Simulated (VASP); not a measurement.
# A first-principles U for ZnCu2SnSe4, part 2 of 3

What U does ZnCu2SnSe4 call for? The start is a computed cell from the Materials Project.

VASP 6.6.1, plane waves and PAW; the level of theory is named at each step.

Still holding for the runs below: The gap is under twice the smearing width, so the edge states are partly filled and the run can't tell a small gap from a semimetal.

So far. Step 3 (Shifted potential, frozen density, alpha -0.2): Energy at zero smearing: -27.75154 eV.

## Step 4: Shifted potential, relaxed density, alpha -0.2

Level of this step: PBE, with a shift of one shell's potential, spin-polarised from a ferromagnetic start; plane waves and PAW (Cu, Cu, Sn, Se, Zn) (VASP).

With self-consistency the other electrons screen the shift.

The input, INCAR:

```
SYSTEM = ZnCu2SnSe4
PREC = Normal
ENCUT = 360
EDIFF = 1E-06
NELM = 150
ISMEAR = 0
SIGMA = 0.05
LREAL = .FALSE.
ALGO = Normal
GGA = PE
NBANDS = 40
ISPIN = 2
MAGMOM = 0.6 0.6 0 0 0 0 0 0
LASPH = .TRUE.
LMAXMIX = 4
LORBIT = 11
LWAVE = .FALSE.
LCHARG = .FALSE.
KPAR = 2
AMIX = 0.2
BMIX = 1E-04
AMIX_MAG = 0.8
BMIX_MAG = 1E-04
LDAU = .TRUE.
LDAUTYPE = 3
LDAUL = 2 -1 -1 -1 -1
LDAUU = -0.2 0 0 0 0
LDAUJ = -0.2 0 0 0 0
```

The input, POSCAR:

```
ZnCu2SnSe4
1.0
   -2.8856370000      2.8856370000      5.7398310000
    2.8856370000     -2.8856370000      5.7398310000
    2.8856370000      2.8856370000     -5.7398310000
Cu Cu Sn Se Zn
1 1 1 4 1
Direct
    0.0000000000      0.0000000000      0.0000000000
    0.2500000000      0.7500000000      0.5000000000
    0.5000000000      0.5000000000      0.0000000000
    0.3634660000      0.8897130000      0.9932200000
    0.8964930000      0.3702460000      0.0067800000
    0.1102870000      0.1035070000      0.4737530000
    0.6297540000      0.6365340000      0.5262470000
    0.7500000000      0.2500000000      0.5000000000
```

The input, KPOINTS:

```
Automatic mesh
0
Gamma
4 4 4
0 0 0
```

PAW data sets: Cu, Cu, Sn, Se and Zn (PBE family, release 64).

Started as:

```bash
> mpirun -np 2 vasp_std
```

The log of the run:

```text
[banner, memory and clock lines left out]
running    2 mpi-ranks, on    1 nodes
 distrk:  each k-point on    1 cores,    2 groups
 distr:  one band on    1 cores,    1 groups

 POSCAR found type information on POSCAR CuCuSnSeZn
 POSCAR found :  5 types and       8 ions
 LDA part: xc-table for (Slater+PW92), standard interpolation
 found WAVECAR, reading the header
 POSCAR, INCAR and KPOINTS ok, starting setup
 FFT: planning ... GRIDC
 FFT: planning ... GRID_SOFT
 FFT: planning ... GRID
 reading WAVECAR
 the WAVECAR file was read successfully
 initial charge from wavefunction
 entering main loop
       N       E                     dE             d eps       ncg     rms          rms(c)
DAV:   1    -0.277516508252E+02   -0.27752E+02   -0.14854E-02  3872   0.412E+00    0.332E-01
DAV:   2    -0.277497165738E+02    0.19343E-02   -0.17250E-02  3176   0.406E+00    0.761E-02
DAV:   3    -0.277496910028E+02    0.25571E-04   -0.12752E-03  3448   0.836E-01    0.267E-02
DAV:   4    -0.277496889349E+02    0.20678E-05   -0.15519E-04  3496   0.195E-01    0.223E-02
DAV:   5    -0.277496866400E+02    0.22950E-05   -0.53803E-05  3424   0.176E-01    0.821E-03
DAV:   6    -0.277496868998E+02   -0.25983E-06   -0.21978E-05  2952   0.167E-01    0.998E-03
DAV:   7    -0.277496865053E+02    0.39453E-06   -0.13306E-06  1696   0.308E-02
   1 F= -.27749687E+02 E0= -.27749196E+02  d E =-.980211E-03  mag=    -0.0000
```

Wall time 47 s (2 MPI ranks of AMD EPYC 7R43, shared host); peak memory 0.57 GiB.

Parts of OUTCAR (step 4):

```text
The static configuration has the point symmetry S_4 .

 Found     14 irreducible k-points:

   NELECT =      62.0000    total number of electrons

 E-fermi :   3.2440

 spin component 1
 k-point     1 :       0.0000    0.0000    0.0000
  band No.  band energies     occupation
    ...
     27       1.6560      1.00000
     28       1.8056      1.00000
     29       2.9541      1.00000
     30       3.2110      0.82458
     31       3.2110      0.82452
     32       3.2575      0.35089
     33       4.9894      0.00000
     34       5.5029      0.00000
     35       6.6294      0.00000
     36       6.6294      0.00000
    ...

 k-point     2 :       0.2500    0.0000    0.0000
  band No.  band energies     occupation
    ...
     27       1.7670      1.00000
     28       1.9180      1.00000
     29       2.1991      1.00000
     30       2.7455      1.00000
     31       3.0262      1.00000
     32       4.1689      0.00000
     33       5.7694      0.00000
     34       5.8342      0.00000
     35       6.2630      0.00000
     36       6.4714      0.00000
    ...

 k-point     3 :       0.5000    0.0000    0.0000
  band No.  band energies     occupation
    ...
     27       1.8763      1.00000
     28       2.0575      1.00000
     29       2.1354      1.00000
     30       2.2021      1.00000
     31       2.7079      1.00000
     32       4.5055      0.00000
     33       6.0021      0.00000
     34       6.1178      0.00000
     35       7.0114      0.00000
     36       7.0828      0.00000
    ...

 k-point     4 :       0.2500    0.2500    0.0000
  band No.  band energies     occupation
    ...
     27       1.8269      1.00000
     28       1.9771      1.00000
     29       2.2036      1.00000
     30       2.8348      1.00000
     31       2.8702      1.00000
     32       3.8852      0.00000
     33       5.4727      0.00000
     34       5.8934      0.00000
     35       6.0924      0.00000
     36       6.7501      0.00000
    ...

  Total        0.1796724      0.1796724      0.2953663      0.0000000      0.0000000      0.0000000
  in kB        1.5057385      1.5057385      2.4753070      0.0000001      0.0000000      0.0000000
  external PRESSURE =       1.8289280 kB  Pullay stress =       0.0000000 kB

 POSITION                                       TOTAL-FORCE (eV/Angst)
 -----------------------------------------------------------------------------------
      0.00000      0.00000      0.00000        -0.000000      0.000000      0.000000
      2.88564     -0.00000      2.86992        -0.000000      0.000000     -0.000000
      0.00000      0.00000      5.73983        -0.000000     -0.000000      0.000000
      4.38463      1.34751      1.49212        -0.007816     -0.096600      0.018112
     -1.49899      1.53812      7.23195         0.007816      0.096600      0.018112
      1.34751      1.38664     -1.49212        -0.096600      0.007816     -0.018112
      1.53812      1.49899      4.24771         0.096600     -0.007816     -0.018112
     -0.00000      2.88564      2.86992        -0.000000     -0.000000     -0.000000
 -----------------------------------------------------------------------------------
    total drift:                                0.000229      0.000231      0.000162

  FREE ENERGIE OF THE ION-ELECTRON SYSTEM (eV)
  ---------------------------------------------------
  free  energy   TOTEN  =       -27.7496865053 eV

  energy  without entropy=      -27.7487062939  energy(sigma->0) =      -27.74919640

 total charge
# of ion       s       p       d       tot
------------------------------------------
    1        0.364   0.318   9.240   9.923
    2        0.361   0.319   9.258   9.938
    3        1.382   1.484   0.220   3.086
    4        1.453   2.347   0.042   3.843
    5        1.453   2.347   0.042   3.843
    6        1.453   2.347   0.042   3.843
    7        1.453   2.347   0.042   3.843
    8        0.540   0.417   9.775  10.732
--------------------------------------------------
tot          8.461  11.928  28.662  49.051

 magnetization (x)
# of ion       s       p       d       tot
------------------------------------------
    1       -0.000   0.000   0.000   0.000
    2       -0.000   0.000  -0.000  -0.000
    3        0.000  -0.000  -0.000  -0.000
    4        0.000   0.000  -0.000   0.000
    5        0.000   0.000  -0.000   0.000
    6        0.000   0.000  -0.000   0.000
    7        0.000   0.000  -0.000   0.000
    8       -0.000  -0.000  -0.000  -0.000
--------------------------------------------------
tot          0.000   0.000  -0.000   0.000

[... 8 parts as in an earlier step ...]

[... 4 further parts left out ...]
```

This step gave:

* electronic cycles: 7
* Fermi energy: 3.244 eV
* gap on the k-mesh: 0.04650 eV
* least direct gap on the k-mesh: 0.04650 eV

Force by atom:

```csv
atom,x (eV/Å),y (eV/Å),z (eV/Å),size
Cu1,0.0000,0.0000,0.0000,0.0000
Cu2,0.0000,0.0000,0.0000,0.0000
Sn3,0.0000,0.0000,0.0000,0.0000
Se4,-0.0078,-0.0966,0.0181,0.0986
Se5,0.0078,0.0966,0.0181,0.0986
Se6,-0.0966,0.0078,-0.0181,0.0986
Se7,0.0966,-0.0078,-0.0181,0.0986
Zn8,0.0000,0.0000,0.0000,0.0000
```

Energy at zero smearing: -27.74920 eV.

The run ends at a pressure of 0.18 GPa, with forces up to 0.099 eV/Å.

## Step 5: Shifted potential, frozen density, alpha -0.1

INCAR: that of step 4 with these lines changed.

```diff
@@ -26,3 +26,4 @@
 LDAUL = 2 -1 -1 -1 -1
-LDAUU = -0.2 0 0 0 0
-LDAUJ = -0.2 0 0 0 0
+LDAUU = -0.1 0 0 0 0
+LDAUJ = -0.1 0 0 0 0
+ICHARG = 11
```

POSCAR is that of step 4.

KPOINTS is that of step 4.

The WAVECAR or CHGCAR of an earlier step is read.

Started as:

```bash
> mpirun -np 2 vasp_std
```

The log of the run:

```text
[... set-up lines as in an earlier step ...]
 entering main loop
       N       E                     dE             d eps       ncg     rms          rms(c)
DAV:   1    -0.286765316126E+02   -0.28677E+02   -0.35380E-03  3888   0.204E+00
DAV:   2    -0.286766651021E+02   -0.13349E-03   -0.13349E-03  2584   0.168E-01
DAV:   3    -0.286766658592E+02   -0.75708E-06   -0.75662E-06  2904   0.181E-02
   1 F= -.28676666E+02 E0= -.28676177E+02  d E =-.978035E-03  mag=    -0.0001
```

Elapsed: 23 s, on 2 MPI ranks; peak memory 0.53 GiB.

Parts of OUTCAR (step 5):

```text
   NELECT =      62.0000    total number of electrons

 E-fermi :   3.2477

 spin component 1
 k-point     1 :       0.0000    0.0000    0.0000
  band No.  band energies     occupation
    ...
     27       1.6621      1.00000
     28       1.8165      1.00000
     29       2.9570      1.00000
     30       3.2146      0.82519
     31       3.2147      0.82514
     32       3.2614      0.34915
     33       4.9905      0.00000
     34       5.5023      0.00000
     35       6.6267      0.00000
     36       6.6267      0.00000
    ...

 k-point     2 :       0.2500    0.0000    0.0000
  band No.  band energies     occupation
    ...
     27       1.7713      1.00000
     28       1.9260      1.00000
     29       2.2047      1.00000
     30       2.7496      1.00000
     31       3.0304      1.00000
     32       4.1696      0.00000
     33       5.7697      0.00000
     34       5.8339      0.00000
     35       6.2610      0.00000
     36       6.4700      0.00000
    ...

  Total       -1.9551336     -1.9551336     -1.8231697      0.0000000      0.0000000      0.0000000
  in kB      -16.3849277    -16.3849277    -15.2790087      0.0000003      0.0000000      0.0000000
  external PRESSURE =     -16.0162880 kB  Pullay stress =       0.0000000 kB

 POSITION                                       TOTAL-FORCE (eV/Angst)
 -----------------------------------------------------------------------------------
      0.00000      0.00000      0.00000         0.000000     -0.000000      0.000000
      2.88564     -0.00000      2.86992         0.000000     -0.000000      0.000000
      0.00000      0.00000      5.73983         0.000000     -0.000000      0.000000
      4.38463      1.34751      1.49212        -0.005095     -0.098095      0.014070
     -1.49899      1.53812      7.23195         0.005095      0.098095      0.014070
      1.34751      1.38664     -1.49212        -0.098095      0.005095     -0.014070
      1.53812      1.49899      4.24771         0.098095     -0.005095     -0.014070
     -0.00000      2.88564      2.86992         0.000000      0.000000      0.000000
 -----------------------------------------------------------------------------------
    total drift:                                0.000228      0.000230      0.000161

  FREE ENERGIE OF THE ION-ELECTRON SYSTEM (eV)
  ---------------------------------------------------
  free  energy   TOTEN  =       -28.6766658592 eV

  energy  without entropy=      -28.6756878242  energy(sigma->0) =      -28.67617684

[... 10 parts as in an earlier step ...]

[... 13 further parts left out ...]
```

Numbers from this step:

| Item | Value |
| --- | --- |
| electronic cycles | 3 |
| free energy (TOTEN) | -28.68 eV |
| energy at zero smearing | -28.68 eV |
| Fermi energy | 3.248 eV |
| gap on the k-mesh | 0.04670 eV |
| least direct gap on the k-mesh | 0.04670 eV |

Energy at zero smearing: -28.67618 eV.

## Step 6: Shifted potential, relaxed density, alpha -0.1

INCAR: that of step 5 with these lines changed.

```diff
@@ -28,2 +28 @@
 LDAUJ = -0.1 0 0 0 0
-ICHARG = 11
```

POSCAR is that of step 5.

KPOINTS is that of step 5.

Started as:

```bash
> mpirun -np 2 vasp_std
```

The log of the run:

```text
[... set-up lines as in an earlier step ...]
 entering main loop
       N       E                     dE             d eps       ncg     rms          rms(c)
DAV:   1    -0.286766075397E+02   -0.28677E+02   -0.38282E-03  3872   0.209E+00    0.167E-01
DAV:   2    -0.286760983902E+02    0.50915E-03   -0.41399E-03  3184   0.204E+00    0.340E-02
DAV:   3    -0.286761002883E+02   -0.18981E-05   -0.30737E-04  3456   0.373E-01    0.134E-02
DAV:   4    -0.286760994734E+02    0.81486E-06   -0.32787E-05  3120   0.870E-02    0.108E-02
DAV:   5    -0.286760995144E+02   -0.40997E-07   -0.12797E-05  3288   0.748E-02    0.403E-03
DAV:   6    -0.286760994200E+02    0.94437E-07   -0.44074E-06  2160   0.756E-02
   1 F= -.28676099E+02 E0= -.28675611E+02  d E =-.977025E-03  mag=    -0.0000
```

It took 41 s on 2 MPI ranks; peak memory 0.56 GiB; 81 s of CPU time.

Parts of OUTCAR (step 6):

```text
   NELECT =      62.0000    total number of electrons

 E-fermi :   3.2357

 spin component 1
 k-point     1 :       0.0000    0.0000    0.0000
  band No.  band energies     occupation
    ...
     27       1.6395      1.00000
     28       1.7775      1.00000
     29       2.9524      1.00000
     30       3.2025      0.82566
     31       3.2025      0.82560
     32       3.2494      0.34873
     33       4.9880      0.00000
     34       5.5002      0.00000
     35       6.6274      0.00000
     36       6.6274      0.00000
    ...

 k-point     2 :       0.2500    0.0000    0.0000
  band No.  band energies     occupation
    ...
     27       1.7537      1.00000
     28       1.8974      1.00000
     29       2.1863      1.00000
     30       2.7361      1.00000
     31       3.0175      1.00000
     32       4.1659      0.00000
     33       5.7678      0.00000
     34       5.8333      0.00000
     35       6.2616      0.00000
     36       6.4695      0.00000
    ...

  Total        0.1774686      0.1774686      0.2964347      0.0000000      0.0000000      0.0000000
  in kB        1.4872691      1.4872691      2.4842603      0.0000003      0.0000000      0.0000000
  external PRESSURE =       1.8195995 kB  Pullay stress =       0.0000000 kB

 POSITION                                       TOTAL-FORCE (eV/Angst)
 -----------------------------------------------------------------------------------
      0.00000      0.00000      0.00000        -0.000000      0.000000      0.000000
      2.88564     -0.00000      2.86992        -0.000000      0.000000      0.000000
      0.00000      0.00000      5.73983        -0.000000      0.000000      0.000000
      4.38463      1.34751      1.49212        -0.011632     -0.092435      0.018648
     -1.49899      1.53812      7.23195         0.011632      0.092435      0.018648
      1.34751      1.38664     -1.49212        -0.092435      0.011632     -0.018648
      1.53812      1.49899      4.24771         0.092435     -0.011632     -0.018648
     -0.00000      2.88564      2.86992         0.000000      0.000000      0.000000
 -----------------------------------------------------------------------------------
    total drift:                                0.000229      0.000231      0.000162

  FREE ENERGIE OF THE ION-ELECTRON SYSTEM (eV)
  ---------------------------------------------------
  free  energy   TOTEN  =       -28.6760994200 eV

  energy  without entropy=      -28.6751223945  energy(sigma->0) =      -28.67561091

 magnetization (x)
# of ion       s       p       d       tot
------------------------------------------
    1       -0.000   0.000   0.000   0.000
    2        0.000   0.000   0.000   0.000
    3        0.000  -0.000  -0.000  -0.000
    4        0.000   0.000  -0.000   0.000
    5        0.000   0.000  -0.000   0.000
    6        0.000   0.000  -0.000   0.000
    7        0.000   0.000  -0.000   0.000
    8        0.000  -0.000   0.000   0.000
--------------------------------------------------
tot          0.000   0.000   0.000   0.000

[... 8 parts as in an earlier step ...]

[... 9 further parts left out ...]
```

Numbers from this step:

| Quantity | Value |
| --- | --- |
| electronic cycles | 6 |
| Fermi energy | 3.236 eV |
| gap on the k-mesh | 0.04690 eV |
| least direct gap on the k-mesh | 0.04690 eV |

Force by atom:

```csv
atom,x (eV/Å),y (eV/Å),z (eV/Å),size
Cu1,0.0000,0.0000,0.0000,0.0000
Cu2,0.0000,0.0000,0.0000,0.0000
Sn3,0.0000,0.0000,0.0000,0.0000
Se4,-0.0116,-0.0924,0.0186,0.0950
Se5,0.0116,0.0924,0.0186,0.0950
Se6,-0.0924,0.0116,-0.0186,0.0950
Se7,0.0924,-0.0116,-0.0186,0.0950
Zn8,0.0000,0.0000,0.0000,0.0000
```

Energy at zero smearing: -28.67561 eV.

The run ends at a pressure of 0.18 GPa, with forces up to 0.095 eV/Å.

## Step 7: Shifted potential, frozen density, alpha 0.1

INCAR: that of step 6 with these lines changed.

```diff
@@ -26,3 +26,4 @@
 LDAUL = 2 -1 -1 -1 -1
-LDAUU = -0.1 0 0 0 0
-LDAUJ = -0.1 0 0 0 0
+LDAUU = 0.1 0 0 0 0
+LDAUJ = 0.1 0 0 0 0
+ICHARG = 11
```

POSCAR is that of step 6.

KPOINTS is that of step 6.

The WAVECAR or CHGCAR of an earlier step is read.

Started as:

```bash
> mpirun -np 2 vasp_std
```

The log of the run:

```text
[... set-up lines as in an earlier step ...]
 entering main loop
       N       E                     dE             d eps       ncg     rms          rms(c)
DAV:   1    -0.305318168098E+02   -0.30532E+02   -0.33649E-03  3872   0.202E+00
DAV:   2    -0.305319479041E+02   -0.13109E-03   -0.13109E-03  2552   0.168E-01
DAV:   3    -0.305319485909E+02   -0.68675E-06   -0.68682E-06  2864   0.172E-02
   1 F= -.30531949E+02 E0= -.30531463E+02  d E =-.971956E-03  mag=    -0.0001
```

Wall time 23 s (2 MPI ranks); peak memory 0.54 GiB; 43 s of CPU time.

From OUTCAR (step 7):

```text
  Total        2.1985842      2.1985842      2.3120553      0.0000000      0.0000000      0.0000000
  in kB       18.4251565     18.4251565     19.3760970      0.0000002      0.0000000      0.0000000
  external PRESSURE =      18.7421366 kB  Pullay stress =       0.0000000 kB

 POSITION                                       TOTAL-FORCE (eV/Angst)
 -----------------------------------------------------------------------------------
      0.00000      0.00000      0.00000        -0.000000     -0.000000     -0.000000
      2.88564     -0.00000      2.86992         0.000000     -0.000000     -0.000000
      0.00000      0.00000      5.73983         0.000000     -0.000000     -0.000000
      4.38463      1.34751      1.49212        -0.024727     -0.079780      0.024062
     -1.49899      1.53812      7.23195         0.024727      0.079780      0.024062
      1.34751      1.38664     -1.49212        -0.079780      0.024727     -0.024062
      1.53812      1.49899      4.24771         0.079780     -0.024727     -0.024062
     -0.00000      2.88564      2.86992        -0.000000     -0.000000      0.000000
 -----------------------------------------------------------------------------------
    total drift:                                0.000229      0.000231      0.000161

  FREE ENERGIE OF THE ION-ELECTRON SYSTEM (eV)
  ---------------------------------------------------
  free  energy   TOTEN  =       -30.5319485909 eV

  energy  without entropy=      -30.5309766349  energy(sigma->0) =      -30.53146261

[... 3 parts as in an earlier step ...]

[... 1 further part left out ...]
[key lines of the parts left out:]
E-fermi :   3.2082
```

Energy at zero smearing: -30.53146 eV.

(Continued in part 3 of 3.)

[Lines on the potential files, build, host, timing and source positions are cut from VASP's logs without a mark.]

[Logs are printed without paths, hosts, clocks, repeated set-up lines and the standing remarks that a program may print on its own settings, such as how far it seeks lower states.]

[Hosts, paths, dates, database ids (printed as entryN), source tags and the programs' standing remarks are cut or masked in the printed files.]

[In band tables of VASP the shares of atoms and orbitals are scaled to a sum of 1 inside the atoms' spheres.]

[Runs that stopped without an error message from VASP are left out.]
